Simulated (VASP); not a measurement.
# Band-edge properties of Te2Mo, part 10 of 11

The runs below take Te2Mo at its given cell and follow the band edges through several levels. The start is a computed cell from the Materials Project.

VASP 6.6.1, plane waves and PAW; the level of theory is named at each step.

So far, least gap on mesh and path (eV): step 3 (bands on a dense mesh) 1.01; step 8 (k-mesh 10×10×2, points per path segment 16) 1.01; step 10 (k-mesh 10×10×2, points per path segment 16, strain hydrostatic …) 1.05; step 16 (k-mesh 10×10×2, points per path segment 16, strain along x 0.5 %) 0.995; step 22 (k-mesh 10×10×2, points per path segment 16, strain along z -0.5 …) 1.01.

### 24. Bands of the strained cell, box 17.6 Å

Level of this step: LDA; plane waves and PAW (Te, Mo_sv) (VASP).

INCAR reads:

```
SYSTEM = Te2Mo
PREC = Accurate
ENCUT = 400
EDIFF = 1E-06
NELM = 100
ISMEAR = 0
SIGMA = 0.02
LREAL = .FALSE.
ALGO = Normal
GGA = CA
NBANDS = 26
LORBIT = 11
LWAVE = .FALSE.
LCHARG = .FALSE.
KPAR = 4
ISIF = 2
```

POSCAR reads:

```
Te2Mo
1.0
    3.5602327790      0.0000000000      0.0000000000
   -1.7801163900      3.0832520300      0.0000000000
    0.0000000000      0.0000000000     17.6116782900
Te Mo
2 1
Direct
    0.3333333330      0.6666666670      0.8998673230
    0.3333333330      0.6666666670      0.1001326770
    0.0000000000      0.0000000000      0.0000000000
```

KPOINTS reads:

```
Automatic mesh
0
Gamma
10 10 2
0 0 0
```

KPOINTS_OPT reads:

```
Line mode
16
Line-mode
Reciprocal
  0.00000000   0.00000000   0.00000000 GAMMA
  0.50000000   0.00000000   0.00000000 M

  0.50000000   0.00000000   0.00000000 M
  0.33333333   0.33333333   0.00000000 K

  0.33333333   0.33333333   0.00000000 K
  0.00000000   0.00000000   0.00000000 GAMMA

  0.00000000   0.00000000   0.00000000 GAMMA
  0.00000000   0.00000000   0.50000000 A

  0.00000000   0.00000000   0.50000000 A
  0.50000000   0.00000000   0.50000000 L

  0.50000000   0.00000000   0.50000000 L
  0.33333333   0.33333333   0.50000000 H

  0.33333333   0.33333333   0.50000000 H
  0.00000000   0.00000000   0.50000000 A

  0.50000000   0.00000000   0.50000000 L
  0.50000000   0.00000000   0.00000000 M

  0.33333333   0.33333333   0.00000000 K
  0.33333333   0.33333333   0.50000000 H
```

The projector-augmented-wave data sets are Te and Mo_sv (LDA family, release 64).

The run is started by

```
> mpirun -np 4 vasp_std
```

Output:

```text
[... set-up lines as in an earlier step ...]
 entering main loop
       N       E                     dE             d eps       ncg     rms          rms(c)
DAV:   1     0.105621819035E+03    0.10562E+03   -0.10095E+04  1880   0.661E+02
DAV:   2    -0.147216365614E+02   -0.12034E+03   -0.11541E+03  1826   0.171E+02
DAV:   3    -0.209652304832E+02   -0.62436E+01   -0.61772E+01  1778   0.320E+01
DAV:   4    -0.211446613650E+02   -0.17943E+00   -0.17937E+00  1992   0.560E+00
[...]
DAV:  19    -0.204209628024E+02   -0.10051E-04   -0.16267E-07  1332   0.114E-03    0.741E-04
DAV:  20    -0.204209673867E+02   -0.45842E-05   -0.10237E-07  1230   0.773E-04    0.862E-04
DAV:  21    -0.204209680274E+02   -0.64076E-06   -0.99053E-09  1178   0.265E-04
   1 F= -.20420968E+02 E0= -.20420968E+02  d E =-.293834E-27
 Start KPOINTS_OPT (optional k-point list driver)
k-point batch [1-28\144]
       N       E                     dE             ncg
DAV:   1    -0.790669497259E+04   -0.22944E+05     1888
DAV:   2    -0.112896793585E+05   -0.33830E+04     1868
DAV:   3    -0.114732829001E+05   -0.18360E+03     1762
DAV:   4    -0.114781545250E+05   -0.48716E+01     1996
DAV:   5    -0.114782146635E+05   -0.60139E-01     1814
DAV:   6    -0.114782167782E+05   -0.21146E-02     1998
DAV:   7    -0.114782168432E+05   -0.65038E-04     1838
DAV:   8    -0.114782168465E+05   -0.33204E-05     1504
DAV:   9    -0.114782168467E+05   -0.19228E-06     1054
[...]
k-point batch [141-144\144]
       N       E                     dE             ncg
DAV:   1     0.181348212780E+05   -0.45478E+04      272
DAV:   2     0.177034184129E+05   -0.43140E+03      274
DAV:   3     0.176828496567E+05   -0.20569E+02      256
DAV:   4     0.176823053031E+05   -0.54435E+00      288
DAV:   5     0.176822980662E+05   -0.72369E-02      264
DAV:   6     0.176822977539E+05   -0.31225E-03      280
DAV:   7     0.176822977397E+05   -0.14250E-04      272
DAV:   8     0.176822977388E+05   -0.83201E-06      216
```

It took 57 s on 4 MPI ranks of Intel Xeon Platinum 8488C (Sapphire Rapids), shared host; peak memory 1.2 GiB.

Parts of OUTCAR (step 24):

```text
  Total       -1.9703369     -1.9703369     -0.0851262      0.0000000     -0.0000000      0.0000000
  in kB      -16.3291249    -16.3291249     -0.7054817      0.0000000     -0.0000000      0.0000000
  external PRESSURE =     -11.1212439 kB  Pullay stress =       0.0000000 kB

 POSITION                                       TOTAL-FORCE (eV/Angst)
 -----------------------------------------------------------------------------------
     -0.00000      2.05550     15.84817         0.000000      0.000000     -0.000387
     -0.00000      2.05550      1.76350         0.000000      0.000000      0.000387
      0.00000      0.00000      0.00000        -0.000000      0.000000      0.000000
 -----------------------------------------------------------------------------------
    total drift:                                0.000001     -0.000001     -0.000000

  FREE ENERGIE OF THE ION-ELECTRON SYSTEM (eV)
  ---------------------------------------------------
  free  energy   TOTEN  =       -20.4209680274 eV

  energy  without entropy=      -20.4209680274  energy(sigma->0) =      -20.42096803

[... 2 parts as in an earlier step ...]

[... 1 further part left out ...]
[key lines of the parts left out:]
E-fermi :  -0.1436
```

Electronic bands along the path, in eV, zero at the valence-band top; v1 is the highest filled band, c1 the lowest empty one:

```csv
point,v4,v3,v2,v1,c1,c2,c3,c4
Γ,-1.50,-0.93,-0.93,-0.29,3.11,3.11,3.44,3.44
0.47 of the way,-1.66,-1.21,-0.88,-0.63,1.69,2.26,2.33,3.58
M,-2.34,-1.43,-0.66,-0.36,1.39,1.75,3.41,3.84
0.53 of the way,-2.65,-2.16,-1.43,-0.19,1.33,2.08,2.53,3.82
K,-2.87,-2.79,-1.55,0.00,1.01,2.07,2.59,4.16
0.53 of the way,-2.32,-1.42,-0.60,-0.59,1.51,1.95,2.02,3.58
Γ,-1.50,-0.93,-0.93,-0.29,3.11,3.11,3.44,3.44
0.53 of the way,-1.50,-0.93,-0.93,-0.29,3.11,3.11,3.44,3.44
A,-1.50,-0.93,-0.93,-0.29,3.11,3.11,3.44,3.44
0.53 of the way,-1.80,-1.06,-1.01,-0.75,1.60,2.12,2.39,3.65
L,-2.34,-1.43,-0.66,-0.36,1.39,1.75,3.41,3.84
0.47 of the way,-2.60,-1.92,-1.42,-0.21,1.37,1.99,2.69,3.74
H,-2.87,-2.79,-1.55,0.00,1.01,2.07,2.59,4.16
0.47 of the way,-2.52,-1.60,-0.71,-0.55,1.39,1.82,2.09,3.60
A,-1.50,-0.93,-0.93,-0.29,3.11,3.11,3.44,3.44
jump to L,-2.34,-1.43,-0.66,-0.36,1.39,1.75,3.41,3.84
0.47 of the way,-2.34,-1.43,-0.66,-0.36,1.39,1.75,3.41,3.84
M,-2.34,-1.43,-0.66,-0.36,1.39,1.75,3.41,3.84
jump to K,-2.87,-2.79,-1.55,0.00,1.01,2.07,2.59,4.16
0.47 of the way,-2.87,-2.79,-1.55,0.00,1.01,2.07,2.59,4.16
H,-2.87,-2.79,-1.55,0.00,1.01,2.07,2.59,4.16
```

Of the projections kept (Te, Mo), the largest for each band there; the rest of the weight can lie on other orbitals:

```csv
point,v4,v3,v2,v1,c1,c2,c3,c4
Γ,Te 0.94,Mo 0.76,Mo 0.76,Mo 0.86,Te 0.73,Te 0.73,Te 0.69,Te 0.69
M,Mo 0.62,Te 0.60,Mo 0.72,Te 0.76,Mo 0.93,Mo 0.94,Mo 0.58,Mo 0.54
K,Te 0.65,Te 0.90,Te 0.52,Mo 0.88,Mo 0.94,Mo 0.77,Mo 0.84,Mo 0.65
Γ,Te 0.94,Mo 0.76,Mo 0.76,Mo 0.86,Te 0.73,Te 0.73,Te 0.69,Te 0.69
A,Te 0.94,Mo 0.76,Mo 0.76,Mo 0.86,Te 0.73,Te 0.73,Te 0.69,Te 0.69
L,Mo 0.62,Te 0.60,Mo 0.72,Te 0.76,Mo 0.93,Mo 0.94,Mo 0.58,Mo 0.54
```

The value for the least gap on mesh and path stays at 1.01 eV, as in step 8 (changed since: strain along z 0.5 %).

### 25. Deformation of the gap

This step: gap under strain, LDA; plane waves and PAW (VASP 6.6.1).

The slopes are differences of the gaps above.

No new run; the numbers come from the runs before.

Linear strain along the axis, or along all three; slopes differ where strain splits an edge or moves it to another point. Gap under strain:

```csv
strain,gap at -0.5 % (eV),gap unstrained (eV),gap at +0.5 % (eV),slope under compression (eV per unit strain),slope under tension (eV per unit strain)
hydrostatic,1.055,1.014,0.9748,-8.16,-7.82
along x,1.034,1.014,0.9946,-4.1,-3.86
along y,1.034,1.014,0.9946,-4.1,-3.86
along z,1.014,1.014,1.014,0,0
```

### 26. Orbitals for bands with HSE06

This step: PBE; plane waves and PAW (Te, Mo_sv) (VASP 6.6.1).

The hybrid starts from PBE orbitals, which saves many expensive cycles.

INCAR reads:

```
SYSTEM = Te2Mo
PREC = Accurate
ENCUT = 400
EDIFF = 1E-05
NELM = 100
ISMEAR = 0
SIGMA = 0.02
LREAL = .FALSE.
ALGO = Normal
GGA = PE
NBANDS = 19
LORBIT = 11
LWAVE = .TRUE.
LCHARG = .FALSE.
KPAR = 4
```

POSCAR reads:

```
Te2Mo
1.0
    3.5602327790      0.0000000000      0.0000000000
   -1.7801163900      3.0832520300      0.0000000000
    0.0000000000      0.0000000000     17.5240580000
Te Mo
2 1
Direct
    0.3333333330      0.6666666670      0.8993648990
    0.3333333330      0.6666666670      0.1006351010
    0.0000000000      0.0000000000      0.0000000000
```

KPOINTS reads:

```
Automatic mesh
0
Gamma
6 6 2
0 0 0
```

The run is started by

```
> mpirun -np 4 vasp_std
```

Output:

```text
[banner, memory and clock lines left out]
running    4 mpi-ranks, on    1 nodes
 distrk:  each k-point on    1 cores,    4 groups
 distr:  one band on    1 cores,    1 groups

 POSCAR found type information on POSCAR TeMo
 POSCAR found :  2 types and       3 ions
|                                                                             |
|               ----> ADVICE to this user running VASP <----                  |
|                                                                             |
|     You enforced a specific xc type in the INCAR file but a different       |
|     [... a line on the potential file left out ...]
|     I HOPE YOU KNOW WHAT YOU ARE DOING!                                     |
|                                                                             |

 LDA part: xc-table for (Slater+PW92), standard interpolation
 POSCAR, INCAR and KPOINTS ok, starting setup
 FFT: planning ... GRIDC
 FFT: planning ... GRID_SOFT
 FFT: planning ... GRID
 WAVECAR not read
 entering main loop
       N       E                     dE             d eps       ncg     rms          rms(c)
DAV:   1     0.113919851886E+03    0.11392E+03   -0.10498E+04   756   0.905E+02
DAV:   2    -0.113398190253E+02   -0.12526E+03   -0.12287E+03   712   0.214E+02
DAV:   3    -0.183475762824E+02   -0.70078E+01   -0.69336E+01   708   0.408E+01
DAV:   4    -0.185133034748E+02   -0.16573E+00   -0.16562E+00   754   0.651E+00
DAV:   5    -0.185148299010E+02   -0.15264E-02   -0.15264E-02   717   0.700E-01    0.145E+01
DAV:   6    -0.181884211889E+02    0.32641E+00   -0.36560E+00   579   0.118E+01    0.614E+00
DAV:   7    -0.181608161595E+02    0.27605E-01   -0.34887E+00   591   0.970E+00    0.439E+00
DAV:   8    -0.179676200024E+02    0.19320E+00   -0.89408E-01   588   0.545E+00    0.121E+00
DAV:   9    -0.179689438422E+02   -0.13238E-02   -0.66406E-02   666   0.145E+00    0.647E-01
DAV:  10    -0.179655546499E+02    0.33892E-02   -0.16800E-02   610   0.846E-01    0.135E-01
DAV:  11    -0.179653379270E+02    0.21672E-03   -0.72117E-04   666   0.167E-01    0.721E-02
DAV:  12    -0.179653121690E+02    0.25758E-04   -0.67957E-05   671   0.467E-02    0.364E-02
DAV:  13    -0.179652219373E+02    0.90232E-04   -0.27638E-04   596   0.923E-02    0.429E-02
DAV:  14    -0.179652441886E+02   -0.22251E-04   -0.22283E-05   561   0.224E-02    0.211E-02
DAV:  15    -0.179652541982E+02   -0.10010E-04   -0.30811E-05   477   0.278E-02    0.119E-02
DAV:  16    -0.179652896199E+02   -0.35422E-04   -0.63846E-06   504   0.969E-03    0.274E-03
DAV:  17    -0.179653228187E+02   -0.33199E-04   -0.13694E-06   438   0.533E-03    0.360E-03
DAV:  18    -0.179653630107E+02   -0.40192E-04   -0.14606E-06   447   0.345E-03    0.117E-03
DAV:  19    -0.179653695774E+02   -0.65666E-05   -0.13695E-07   338   0.137E-03
   1 F= -.17965370E+02 E0= -.17965370E+02  d E =-.114500E-33
 writing wavefunctions
```

Elapsed: 12 s, on 4 MPI ranks; peak memory 1 GiB.

From OUTCAR (step 26):

```text
   k-points           NKPTS =     14   k-points in BZ     NKDIM =     14   number of bands    NBANDS=     19

   NELECT =      26.0000    total number of electrons

 E-fermi :   0.2681

 k-point     1 :       0.0000    0.0000    0.0000
  band No.  band energies     occupation
    ...
      9      -1.6764      2.00000
     10      -1.4094      2.00000
     11      -0.8491      2.00000
     12      -0.8491      2.00000
     13      -0.2042      2.00000
     14       3.1982      0.00000
     15       3.1982      0.00000
     16       3.5292      0.00000
     17       3.5292      0.00000
     18       4.3539      0.00000
    ...

  Total        0.4550591      0.4550591      1.9410163     -0.0000000      0.0000000      0.0000000
  in kB        3.7901490      3.7901490     16.1665614     -0.0000000      0.0000000      0.0000000
  external PRESSURE =       7.9156198 kB  Pullay stress =       0.0000000 kB

 POSITION                                       TOTAL-FORCE (eV/Angst)
 -----------------------------------------------------------------------------------
     -0.00000      2.05550     15.76052         0.000000     -0.000000     -0.581021
     -0.00000      2.05550      1.76354         0.000000      0.000000      0.581021
      0.00000      0.00000      0.00000        -0.000000     -0.000000      0.000000
 -----------------------------------------------------------------------------------
    total drift:                                0.000001     -0.000001     -0.000000

  FREE ENERGIE OF THE ION-ELECTRON SYSTEM (eV)
  ---------------------------------------------------
  free  energy   TOTEN  =       -17.9653695774 eV

  energy  without entropy=      -17.9653695774  energy(sigma->0) =      -17.96536958

[... 6 parts as in an earlier step ...]

[... 10 further parts left out ...]
```

The PAW data sets were made with LDA, a small mismatch for this functional.

A gap read on the k-mesh alone can miss the band edges.

This step gave:

- SCF cycles: 19
- bands: 19
- irreducible k-points: 14
- free energy (TOTEN): -17.97 eV
- Fermi energy: 0.2681 eV
- pressure: 0.7916 GPa
- gap on the k-mesh: 1.015 eV
- least direct gap on the k-mesh: 1.015 eV

Force by atom:

```csv
atom,x (eV/Å),y (eV/Å),z (eV/Å),size
Te1,0.000,0.000,-0.581,0.581
Te2,0.000,0.000,0.581,0.581
Mo3,0.000,0.000,0.000,0.000
```

[end of part 10 of 11]

[Lines on the potential files, build, host, timing and source positions are cut from VASP's logs without a mark.]

[Logs are printed without paths, hosts, clocks, repeated set-up lines and the standing remarks that a program may print on its own settings, such as how far it seeks lower states.]

[Hosts, paths, dates, database ids (printed as entryN), source tags and the programs' standing remarks are cut or masked in the printed files.]

[In band tables of VASP the shares of atoms and orbitals are scaled to a sum of 1 inside the atoms' spheres.]
